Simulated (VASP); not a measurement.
# HfMo2 (Fd-3m) in VASP: a series of runs

Runs on HfMo2. Level: PBEsol. Tasks: single point.

Program: VASP 6.6.1. These are calculated values, not measurements. Logs are shortened: lines on timing, memory, paths and dates and some standing lists are left out, and cuts for length are marked.

### 1 The cell of the first run

It takes space group Fd-3m (No. 227, cubic). Conventional cell: a = 7.179 Å, b = 7.179 Å, c = 7.179 Å, α = 90.00°, β = 90.00°, γ = 90.00°. Hf (site symmetry -43m) has 12 Mo at 2.98 Å and 4 Hf at 3.11 Å within 3.9 Å. Within 3.3 Å of Mo (site symmetry -3m) lie 6 Mo at 2.54 Å and 6 Hf at 2.98 Å.

### 2 Single point, PBEsol (volume scaled by 0.88)

File INCAR:

```
SYSTEM = HfMo2
PREC = Accurate
ENCUT = 520
EDIFF = 1E-6
ISMEAR = 0
SIGMA = 0.1
LREAL = .False.
LASPH = .True.
NELM = 60
ALGO = Fast
ISIF = 2
LWAVE = .False.
LCHARG = .True.
GGA = PS
LELF = .True.
LVHAR = .True.
NBANDS = 47
```

File KPOINTS:

```
regular mesh
0
Gamma
  8 8 8
  0 0 0
```

File POSCAR:

```
HfMo2
1.0
    0.0000000000      3.5895820739      3.5895820739
    3.5895820739      0.0000000000      3.5895820739
    3.5895820739      3.5895820739      0.0000000000
Hf Mo
2 4
Direct
    0.5000000000      0.5000000000      0.5000000000
    0.7500000000      0.7500000000      0.7500000000
    0.1250000000      0.1250000000      0.1250000000
    0.6250000000      0.1250000000      0.1250000000
    0.1250000000      0.1250000000      0.6250000000
    0.1250000000      0.6250000000      0.1250000000
```

Potentials or basis: VASP PAW PBE potentials, release 64 (Hf_pv, Mo_sv).

Command:

```console
> cat potpaw_PBE.64/Hf_pv/POTCAR potpaw_PBE.64/Mo_sv/POTCAR > POTCAR
> mpirun -np 1 vasp_std > vasp.out
```

OUTCAR:

```text
SYSTEM = HfMo2
   PREC = Accurate
   ENCUT = 520
   EDIFF = 1E-6
   ISMEAR = 0
   LREAL = .False.
   LASPH = .True.
   NELM = 60
   ISIF = 2
   GGA = PS

 ion  position               nearest neighbor table
   1  0.500  0.500  0.500-   5 2.98   6 2.98   3 2.98   4 2.98   3 2.98   4 2.98   3 2.98   6 2.98
                             6 2.98   5 2.98   5 2.98   4 2.98   2 3.11   2 3.11   2 3.11   2 3.11
   2  0.750  0.750  0.750-   5 2.98   4 2.98   6 2.98   3 2.98   3 2.98   4 2.98   3 2.98   6 2.98
                             5 2.98   4 2.98   5 2.98   6 2.98   1 3.11   1 3.11   1 3.11   1 3.11
   3  0.125  0.125  0.125-   4 2.54   5 2.54   6 2.54   5 2.54   6 2.54   4 2.54   1 2.98   2 2.98
                             1 2.98   2 2.98   1 2.98   2 2.98
   4  0.625  0.125  0.125-   3 2.54   5 2.54   6 2.54   3 2.54   5 2.54   6 2.54   2 2.98   2 2.98
                             1 2.98   1 2.98   2 2.98   1 2.98
   5  0.125  0.125  0.625-   3 2.54   3 2.54   4 2.54   6 2.54   6 2.54   4 2.54   1 2.98   2 2.98
                             1 2.98   2 2.98   1 2.98   2 2.98
   6  0.125  0.625  0.125-   3 2.54   5 2.54   3 2.54   4 2.54   5 2.54   4 2.54   2 2.98   1 2.98
                             1 2.98   2 2.98   2 2.98   1 2.98

  LATTYP: Found a face centered cubic cell.
 ALAT       =     7.1791641478

  Lattice vectors:

 A1 = (   0.0000000000,   3.5895820739,   3.5895820739)
 A2 = (   3.5895820739,   0.0000000000,   3.5895820739)
 A3 = (   3.5895820739,   3.5895820739,   0.0000000000)

Analysis of symmetry for initial positions (statically):
=====================================================================
 Subroutine PRICEL returns:
 Original cell was already a primitive cell.

 Routine SETGRP: Setting up the symmetry group for a
 face centered cubic supercell.

 Subroutine GETGRP returns: Found 48 space group operations
 (whereof 24 operations were pure point group operations)
 out of a pool of 48 trial point group operations.

The static configuration has the point symmetry T_d .
 The point group associated with its full space group is O_h .

Analysis of symmetry for dynamics (positions and initial velocities):
=====================================================================
 Subroutine PRICEL returns:
 Original cell was already a primitive cell.

 Routine SETGRP: Setting up the symmetry group for a
 face centered cubic supercell.

 Subroutine GETGRP returns: Found 48 space group operations
 (whereof 24 operations were pure point group operations)
 out of a pool of 48 trial point group operations.

The dynamic configuration has the point symmetry T_d .
 The point group associated with its full space group is O_h .

 Subroutine INISYM returns: Found 48 space group operations
 (whereof 24 operations are pure point group operations),
 and found     1 'primitive' translations

----------------------------------------------------------------------------------------

                                     Primitive cell

  volume of cell :      92.5042

  direct lattice vectors                    reciprocal lattice vectors
     0.000000000  3.589582074  3.589582074    -0.139291982  0.139291982  0.139291982
     3.589582074  0.000000000  3.589582074     0.139291982 -0.139291982  0.139291982
     3.589582074  3.589582074  0.000000000     0.139291982  0.139291982 -0.139291982

  length of vectors
     5.076435652  5.076435652  5.076435652     0.241260789  0.241260789  0.241260789

  position of ions in fractional coordinates (direct lattice)
     0.500000000  0.500000000  0.500000000
     0.750000000  0.750000000  0.750000000
     0.125000000  0.125000000  0.125000000
     0.625000000  0.125000000  0.125000000
     0.125000000  0.125000000  0.625000000
     0.125000000  0.625000000  0.125000000

  ion indices of the primitive-cell ions
   primitive index   ion index
                 1           1
                 2           2
                 3           3
                 4           4
                 5           5
                 6           6

----------------------------------------------------------------------------------------

 KPOINTS: regular mesh

Automatic generation of k-mesh.
 Grid dimensions read from file:
 generate k-points for:    8    8    8

 Generating k-lattice:

  Cartesian coordinates                     Fractional coordinates (reciprocal lattice)
    -0.017411498  0.017411498  0.017411498     0.125000000  0.000000000  0.000000000
     0.017411498 -0.017411498  0.017411498     0.000000000  0.125000000  0.000000000
     0.017411498  0.017411498 -0.017411498     0.000000000  0.000000000  0.125000000

  Length of vectors
     0.030157599  0.030157599  0.030157599

  Shift w.r.t. Gamma in fractional coordinates (k-lattice)
     0.000000000  0.000000000  0.000000000

 Subroutine IBZKPT returns following result:
 ===========================================

 Found     29 irreducible k-points:

 Following reciprocal coordinates:
[... 37 lines left out ...]
   POTIM  = 0.5000    time-step for ionic-motion
   TEBEG  =    0.0;   TEEND  =   0.0 temperature during run
   PSTRESS=    0.0 pullay stress
   NELECT =      76.0000    total number of electrons
   NUPDOWN=      -1.0000    fix difference up-down
   EMIN   =  10.00;   EMAX   =-10.00  energy-range for DOS
   EFERMI =   0.00;   METHOD = LEGACY
   ISMEAR =     0;   SIGMA  =   0.10  broadening in eV -4-tet -1-fermi 0-gaus
   EFERMI_NEDOS =   21; number of points for ismear=-14 and -15
   IALGO  =     68    algorithm
   IMIX   =      4    mixing-type and parameters
     AMIX     =   0.40;   BMIX     =  1.00
     AMIX_MAG =   1.60;   BMIX_MAG =  1.00
  volume/ion in A,a.u.               =      15.42       104.04
  Fermi-wavevector in a.u.,A,eV,Ry     =   1.533294  2.897506 31.987173  2.350991
  Thomas-Fermi vector in A             =   2.640381
   LORBIT       =      0    0 simple, 1 ext, 2 COOP (PROOUT), +10 PAW based schemes
   GGA     = PS    functional components
   LHFCALC =     F    Hartree Fock is set to
   AEXX    =    0.0000 exact exchange contribution
   IVDW    =     0    specifies the selected vdW correction
   LEPSILON=     F    determine dielectric tensor
   LRPA    =     F    only Hartree local field effects (RPA)
 non-spin polarized calculation
 RMM-DIIS sequential band-by-band and
 Gauss-broadening in eV      SIGMA  =   0.10
  energy-cutoff  :      520.00
  volume of cell :       92.50
 maximum number of plane-waves:      2533
 NGX is ok and might be reduce to    40
   NGX = 19   NGY = 19   NGZ = 19

 number of electron      75.9999996 magnetization

 Free energy of the ion-electron system (eV)
  ---------------------------------------------------
  ext. energy  EPLUGINS =         0.00000000
  ---------------------------------------------------
  free energy    TOTEN  =       -67.87256972 eV

  energy without entropy =      -67.86642957  energy(sigma->0) =      -67.86949964

 E-fermi :  10.8144     XC(G=0): -13.4314

 val. band max:       10.8044354345   @ k =   0.3750   0.0000   0.0000
 cond. band min:      10.8594022431   @ k =   0.1250   0.0000   0.0000
 fundamental gap:      0.0549668086
 Fermi energy:        10.8144216301

 k-point     1 :       0.0000    0.0000    0.0000
  band No.  band energies     occupation
      1     -49.9871      2.00000
      2     -49.4685      2.00000
      3     -49.4685      2.00000
      4     -49.4685      2.00000
      5     -25.8762      2.00000
      6     -24.5910      2.00000
[... 39 lines left out ...]
     46      14.7611      0.00000
     47      14.8588      0.00000

 k-point     2 :       0.1250    0.0000    0.0000
  band No.  band energies     occupation
      1     -49.9732      2.00000
      2     -49.4840      2.00000
      3     -49.4686      2.00000
      4     -49.4686      2.00000
      5     -25.8135      2.00000
      6     -24.5724      2.00000
[... 39 lines left out ...]
     46      13.8795      0.00000
     47      14.8136      0.00000

 k-point     3 :       0.2500    0.0000    0.0000
  band No.  band energies     occupation
      1     -49.9352      2.00000
      2     -49.5257      2.00000
      3     -49.4689      2.00000
      4     -49.4689      2.00000
      5     -25.6512      2.00000
      6     -24.5044      2.00000
[... 1039 lines left out ...]
     46      13.8766      0.00000
     47      14.0839      0.00000

 k-point    24 :      -0.3750    0.2500    0.1250
  band No.  band energies     occupation
      1     -49.8252      2.00000
      2     -49.6423      2.00000
      3     -49.4697      2.00000
      4     -49.4694      2.00000
      5     -25.2190      2.00000
      6     -24.4859      2.00000
[... 39 lines left out ...]
     46      13.7818      0.00000
     47      13.8767      0.00000

 [... further k-points ...]

------------------------ aborting loop because EDIFF is reached ----------------------------------------

  FORCE on cell =-STRESS in cart. coord.  units (eV):
  Direction    XX          YY          ZZ          XY          YZ          ZX
  --------------------------------------------------------------------------------------
  -------------------------------------------------------------------------------------
  Total       20.2242678     20.2242678     20.2242678      0.0000000      0.0000000     -0.0000000
  in kB      350.2851534    350.2851534    350.2851534      0.0000000      0.0000000     -0.0000000
  external PRESSURE =     350.2851534 kB  Pullay stress =       0.0000000 kB

 VOLUME and BASIS-vectors are now :
 -----------------------------------------------------------------------------
  energy-cutoff  :      520.00
  volume of cell :       92.50
      direct lattice vectors                 reciprocal lattice vectors
     0.000000000  3.589582074  3.589582074    -0.139291982  0.139291982  0.139291982
     3.589582074  0.000000000  3.589582074     0.139291982 -0.139291982  0.139291982
     3.589582074  3.589582074  0.000000000     0.139291982  0.139291982 -0.139291982

 POSITION                                       TOTAL-FORCE (eV/Angst)
 -----------------------------------------------------------------------------------
      3.58958      3.58958      3.58958        -0.000000     -0.000000     -0.000000
      5.38437      5.38437      5.38437         0.000000      0.000000      0.000000
      0.89740      0.89740      0.89740         0.000000     -0.000000     -0.000000
      0.89740      2.69219      2.69219         0.000000     -0.000000     -0.000000
      2.69219      2.69219      0.89740         0.000000     -0.000000      0.000000
      2.69219      0.89740      2.69219         0.000000     -0.000000     -0.000000
 -----------------------------------------------------------------------------------
    total drift:                                0.000000     -0.000000      0.000000

  FREE ENERGIE OF THE ION-ELECTRON SYSTEM (eV)
  ---------------------------------------------------
  free  energy   TOTEN  =       -67.8725697166 eV

  energy  without entropy=      -67.8664295663  energy(sigma->0) =      -67.86949964
```

Run time: 84 s. Hardware: 1 thread of Intel Xeon 6975P-C (Granite Rapids), shared host; peak memory 0.29 GiB.

What came out:

```yaml
Free_energy: -67.8726 eV
Pressure: 35.0 GPa
Band_gap_on_the_k_mesh: zero (band 38 reaches 11.67 eV, above the bottom of band 39 at 10.04 eV)
```

Caveat: the cell differs from its parent crystal (volume scaled by 0.88); the PAW data sets were made with another functional, which shifts forces and pressure a little; spin-orbit coupling is left out, which moves the levels of the heavy elements.

### 3 Single point, PBEsol (volume scaled by 0.91)

File INCAR:

```
SYSTEM = HfMo2
  PREC = Accurate
  ENCUT = 520
  EDIFF = 1E-6
  ISMEAR = 0
  SIGMA = 0.1
  LREAL = .False.
  LASPH = .True.
  NELM = 100
  ALGO = Fast
  ISIF = 2
  LWAVE = .False.
  LCHARG = .True.
  GGA = PS
  LELF = .True.
  LVHAR = .True.
  NBANDS = 47
```

KPOINTS is that of step 2.

Edit POSCAR of step 2 so:

```diff
@@ -2,5 +2,5 @@
 1.0
-    0.0000000000      3.5895820739      3.5895820739
-    3.5895820739      0.0000000000      3.5895820739
-    3.5895820739      3.5895820739      0.0000000000
+    0.0000000000      3.6299178329      3.6299178329
+    3.6299178329      0.0000000000      3.6299178329
+    3.6299178329      3.6299178329      0.0000000000
 Hf Mo
```

Potentials or basis: VASP PAW PBE potentials, release 64 (Hf_pv, Mo_sv).

Command:

```console
> cat potpaw_PBE.64/Hf_pv/POTCAR potpaw_PBE.64/Mo_sv/POTCAR > POTCAR
> mpirun -np 1 vasp_std > vasp.out
```

Run time: 91 s. Hardware: 1 thread of Intel Xeon 6975P-C (Granite Rapids), shared host; peak memory 0.3 GiB.

The run converged. Its results:

* Free energy: -68.4539 eV
* Pressure: 24.2 GPa
* Band gap on the k mesh: zero (band 38 reaches 11.22 eV, above the bottom of band 39 at 9.63 eV)

Levels at points of the mesh, in eV from the Fermi level:
```csv
k point,band 36,band 37,band 38,band 39,band 40,band 41
"(0.00, 0.00, 0.00)",0.48,0.48,0.84,0.84,0.84,1.47
"(0.50, 0.00, 0.00)",-1.27,-1.27,-0.84,1.57,1.57,1.57
"(0.50, 0.50, 0.00)",-1.27,-1.15,-1.15,-0.71,-0.71,1.48
```

Caveat: the cell differs from its parent crystal (volume scaled by 0.91); the PAW data sets were made with another functional, which shifts forces and pressure a little; spin-orbit coupling is left out, which moves the levels of the heavy elements.

### 4 Single point, PBEsol (volume scaled by 0.97)

File INCAR:

```
  ALGO = Fast
  EDIFF = 1E-6
  ENCUT = 520
  GGA = PS
  ISIF = 2
  ISMEAR = 0
  LASPH = True
  LCHARG = False
  LREAL = False
  LWAVE = False
  NBANDS = 47
  NELM = 80
  PREC = Accurate
  SIGMA = 0.1
```

File KPOINTS:

```
k-points
0
Gamma
  8 8 8
```

Edit POSCAR of step 3 so:

```diff
@@ -2,5 +2,5 @@
 1.0
-    0.0000000000      3.6299178329      3.6299178329
-    3.6299178329      0.0000000000      3.6299178329
-    3.6299178329      3.6299178329      0.0000000000
+    0.0000000000      3.7080044079      3.7080044079
+    3.7080044079      0.0000000000      3.7080044079
+    3.7080044079      3.7080044079      0.0000000000
 Hf Mo
```

Command:

```console
> cat potpaw_PBE.64/Hf_pv/POTCAR potpaw_PBE.64/Mo_sv/POTCAR > POTCAR
> mpirun -np 1 vasp_std > vasp.out
```

It took 83 s on 1 thread of Intel Xeon 6975P-C (Granite Rapids), shared host; peak memory 0.29 GiB.

Results (log left out):

* Free energy: -69.0506 eV
* Pressure: 6.8 GPa
* Band gap on the k mesh: zero (band 38 reaches 10.39 eV, above the bottom of band 39 at 8.87 eV)

Levels at points of the mesh, in eV from the Fermi level:
```
           k point  band 35  band 36  band 37  band 38  band 39  band 40  band 41  band 42
(0.00, 0.00, 0.00)     0.44     0.44     0.44     0.90     0.90     0.90     1.47     1.47
(0.50, 0.00, 0.00)    -1.39    -1.15    -1.15    -0.82     1.55     1.55     1.59     1.59
(0.50, 0.50, 0.00)    -1.23    -1.23    -1.18    -1.18    -0.59    -0.59     1.48     1.48
```

Caveat: the cell differs from its parent crystal (volume scaled by 0.97); the PAW data sets were made with another functional, which shifts forces and pressure a little; spin-orbit coupling is left out, which moves the levels of the heavy elements.

### 5 Single point, PBEsol

This run uses another cell than the first one, of 17.97 Å³/atom, 1.165 times its volume.

File INCAR:

```
PREC     = Accurate       # precision mode
ENCUT    = 520            # plane-wave cutoff, eV
EDIFF    = 1E-6           # SCF threshold, eV
ISMEAR   = 0              # smearing method
SIGMA    = 0.1            # smearing width, eV
LREAL    = F              # projectors in reciprocal space
LASPH    = T              # aspherical terms in the spheres
NELM     = 100            # most SCF steps
ALGO     = Fast           # electronic algorithm
ISIF     = 2              # what is computed and relaxed
LWAVE    = F              # write WAVECAR
LCHARG   = F              # write CHGCAR
GGA      = PS             # functional
NBANDS   = 47             # bands
```

File KPOINTS:

```
regular mesh
0
Gamma
  8 8 8
```

Edit POSCAR of step 4 so:

```diff
@@ -2,5 +2,5 @@
 1.0
-    0.0000000000      3.7080044079      3.7080044079
-    3.7080044079      0.0000000000      3.7080044079
-    3.7080044079      3.7080044079      0.0000000000
+    0.0000000000      3.7775000000      3.7775000000
+    3.7775000000      0.0000000000      3.7775000000
+    3.7775000000      3.7775000000      0.0000000000
 Hf Mo
```

Command:

```console
> cat potpaw_PBE.64/Hf_pv/POTCAR potpaw_PBE.64/Mo_sv/POTCAR > POTCAR
> mpirun -np 1 vasp_std > vasp.out
```

It took 98 s on 1 thread of Intel Xeon 6975P-C (Granite Rapids), shared host; peak memory 0.3 GiB.

Results (log left out):

| Property | Result |
| --- | --- |
| Free energy | -69.0735 eV |
| Pressure | -5.2 GPa |
| Band gap on the k mesh | zero (band 38 reaches 9.69 eV, above the bottom of band 39 at 8.24 eV) |

Levels at points of the mesh, in eV from the Fermi level:
```csv
k point,band 35,band 36,band 37,band 38,band 39,band 40,band 41,band 42
"(0.00, 0.00, 0.00)",0.40,0.40,0.40,0.91,0.91,0.91,1.43,1.43
"(0.50, 0.00, 0.00)",-1.27,-1.07,-1.07,-0.82,1.51,1.51,1.58,1.58
"(0.50, 0.50, 0.00)",-1.19,-1.19,-1.19,-1.19,-0.52,-0.52,1.46,1.46
```

Caveat: the PAW data sets were made with another functional, which shifts forces and pressure a little; spin-orbit coupling is left out, which moves the levels of the heavy elements.

### 6 Single point, PBEsol (volume scaled by 1.10)

File INCAR:

```
PREC = Accurate
ENCUT = 520
EDIFF = 1E-7
ISMEAR = 0
SIGMA = 0.1
LREAL = F
LASPH = T
NELM = 60
ALGO = Fast
ISIF = 2
LWAVE = F
LCHARG = F
GGA = PS
NBANDS = 47
```

File KPOINTS:

```
Automatic mesh
0
Gamma
  8 8 8
```

Edit POSCAR of step 5 so:

```diff
@@ -2,5 +2,5 @@
 1.0
-    0.0000000000      3.7775000000      3.7775000000
-    3.7775000000      0.0000000000      3.7775000000
-    3.7775000000      3.7775000000      0.0000000000
+    0.0000000000      3.8667600714      3.8667600714
+    3.8667600714      0.0000000000      3.8667600714
+    3.8667600714      3.8667600714      0.0000000000
 Hf Mo
```

Potentials or basis: VASP PAW PBE potentials, release 64 (Hf_pv, Mo_sv).

Command:

```console
> cat potpaw_PBE.64/Hf_pv/POTCAR potpaw_PBE.64/Mo_sv/POTCAR > POTCAR
> mpirun -np 1 vasp_std > vasp.out
```

Run time: 2.9 min. Hardware: 1 thread of Intel Xeon 6975P-C (Granite Rapids), shared host; peak memory 0.32 GiB.

It converged, with:

```yaml
Free_energy: -68.5227 eV
Pressure: -16.8 GPa
Band_gap_on_the_k_mesh: zero (band 38 reaches 8.85 eV, above the bottom of band 39 at 7.49 eV)
```

Levels at points of the mesh, in eV from the Fermi level:
| k point | band 35 | band 36 | band 37 | band 38 | band 39 | band 40 | band 41 | band 42 |
| --- | --- | --- | --- | --- | --- | --- | --- | --- |
| (0.00, 0.00, 0.00) | 0.35 | 0.35 | 0.35 | 0.91 | 0.91 | 0.91 | 1.37 | 1.37 |
| (0.50, 0.00, 0.00) | -1.13 | -0.98 | -0.98 | -0.81 | 1.43 | 1.43 | 1.52 | 1.54 |
| (0.50, 0.50, 0.00) | -1.14 | -1.14 | -1.08 | -1.08 | -0.44 | -0.44 | 1.40 | 1.40 |

Caveat: the cell differs from its parent crystal (volume scaled by 1.10); the PAW data sets were made with another functional, which shifts forces and pressure a little; spin-orbit coupling is left out, which moves the levels of the heavy elements.

### 7 Overview

| cell | further INCAR settings | gap on the mesh (eV) | pressure (GPa) |
| --- | --- | --- | --- |
| a = 5.076 Å, angles 60.0°, 6 atoms | ALGO = Fast; EDIFF = 1e-06; NBANDS = 47 | none | 35.0 |
| a = 5.133 Å, angles 60.0°, 6 atoms | ALGO = Fast; EDIFF = 1e-06; NBANDS = 47 | none | 24.2 |
| a = 5.244 Å, angles 60.0°, 6 atoms | ALGO = Fast; EDIFF = 1e-06; NBANDS = 47 | none | 6.8 |
| a = 5.342 Å, angles 60.0°, 6 atoms | ALGO = Fast; EDIFF = 1e-06; NBANDS = 47 | none | -5.2 |
| a = 5.468 Å, angles 60.0°, 6 atoms | ALGO = Fast; EDIFF = 1e-07; NBANDS = 47 | none | -16.8 |

Alike in all rows: task single point; level PBEsol; potentials or basis VASP PAW PBE potentials, release 64 (Hf_pv, Mo_sv); no spin polarisation; k mesh 8 × 8 × 8; cutoff (eV) 520; smearing gaussian 0.1 eV.

Caveats: the PAW data sets were made with another functional, which shifts forces and pressure a little; spin-orbit coupling is left out, which moves the levels of the heavy elements.

Total energies depend on the potentials used, so only differences within one code and one set of settings carry meaning.
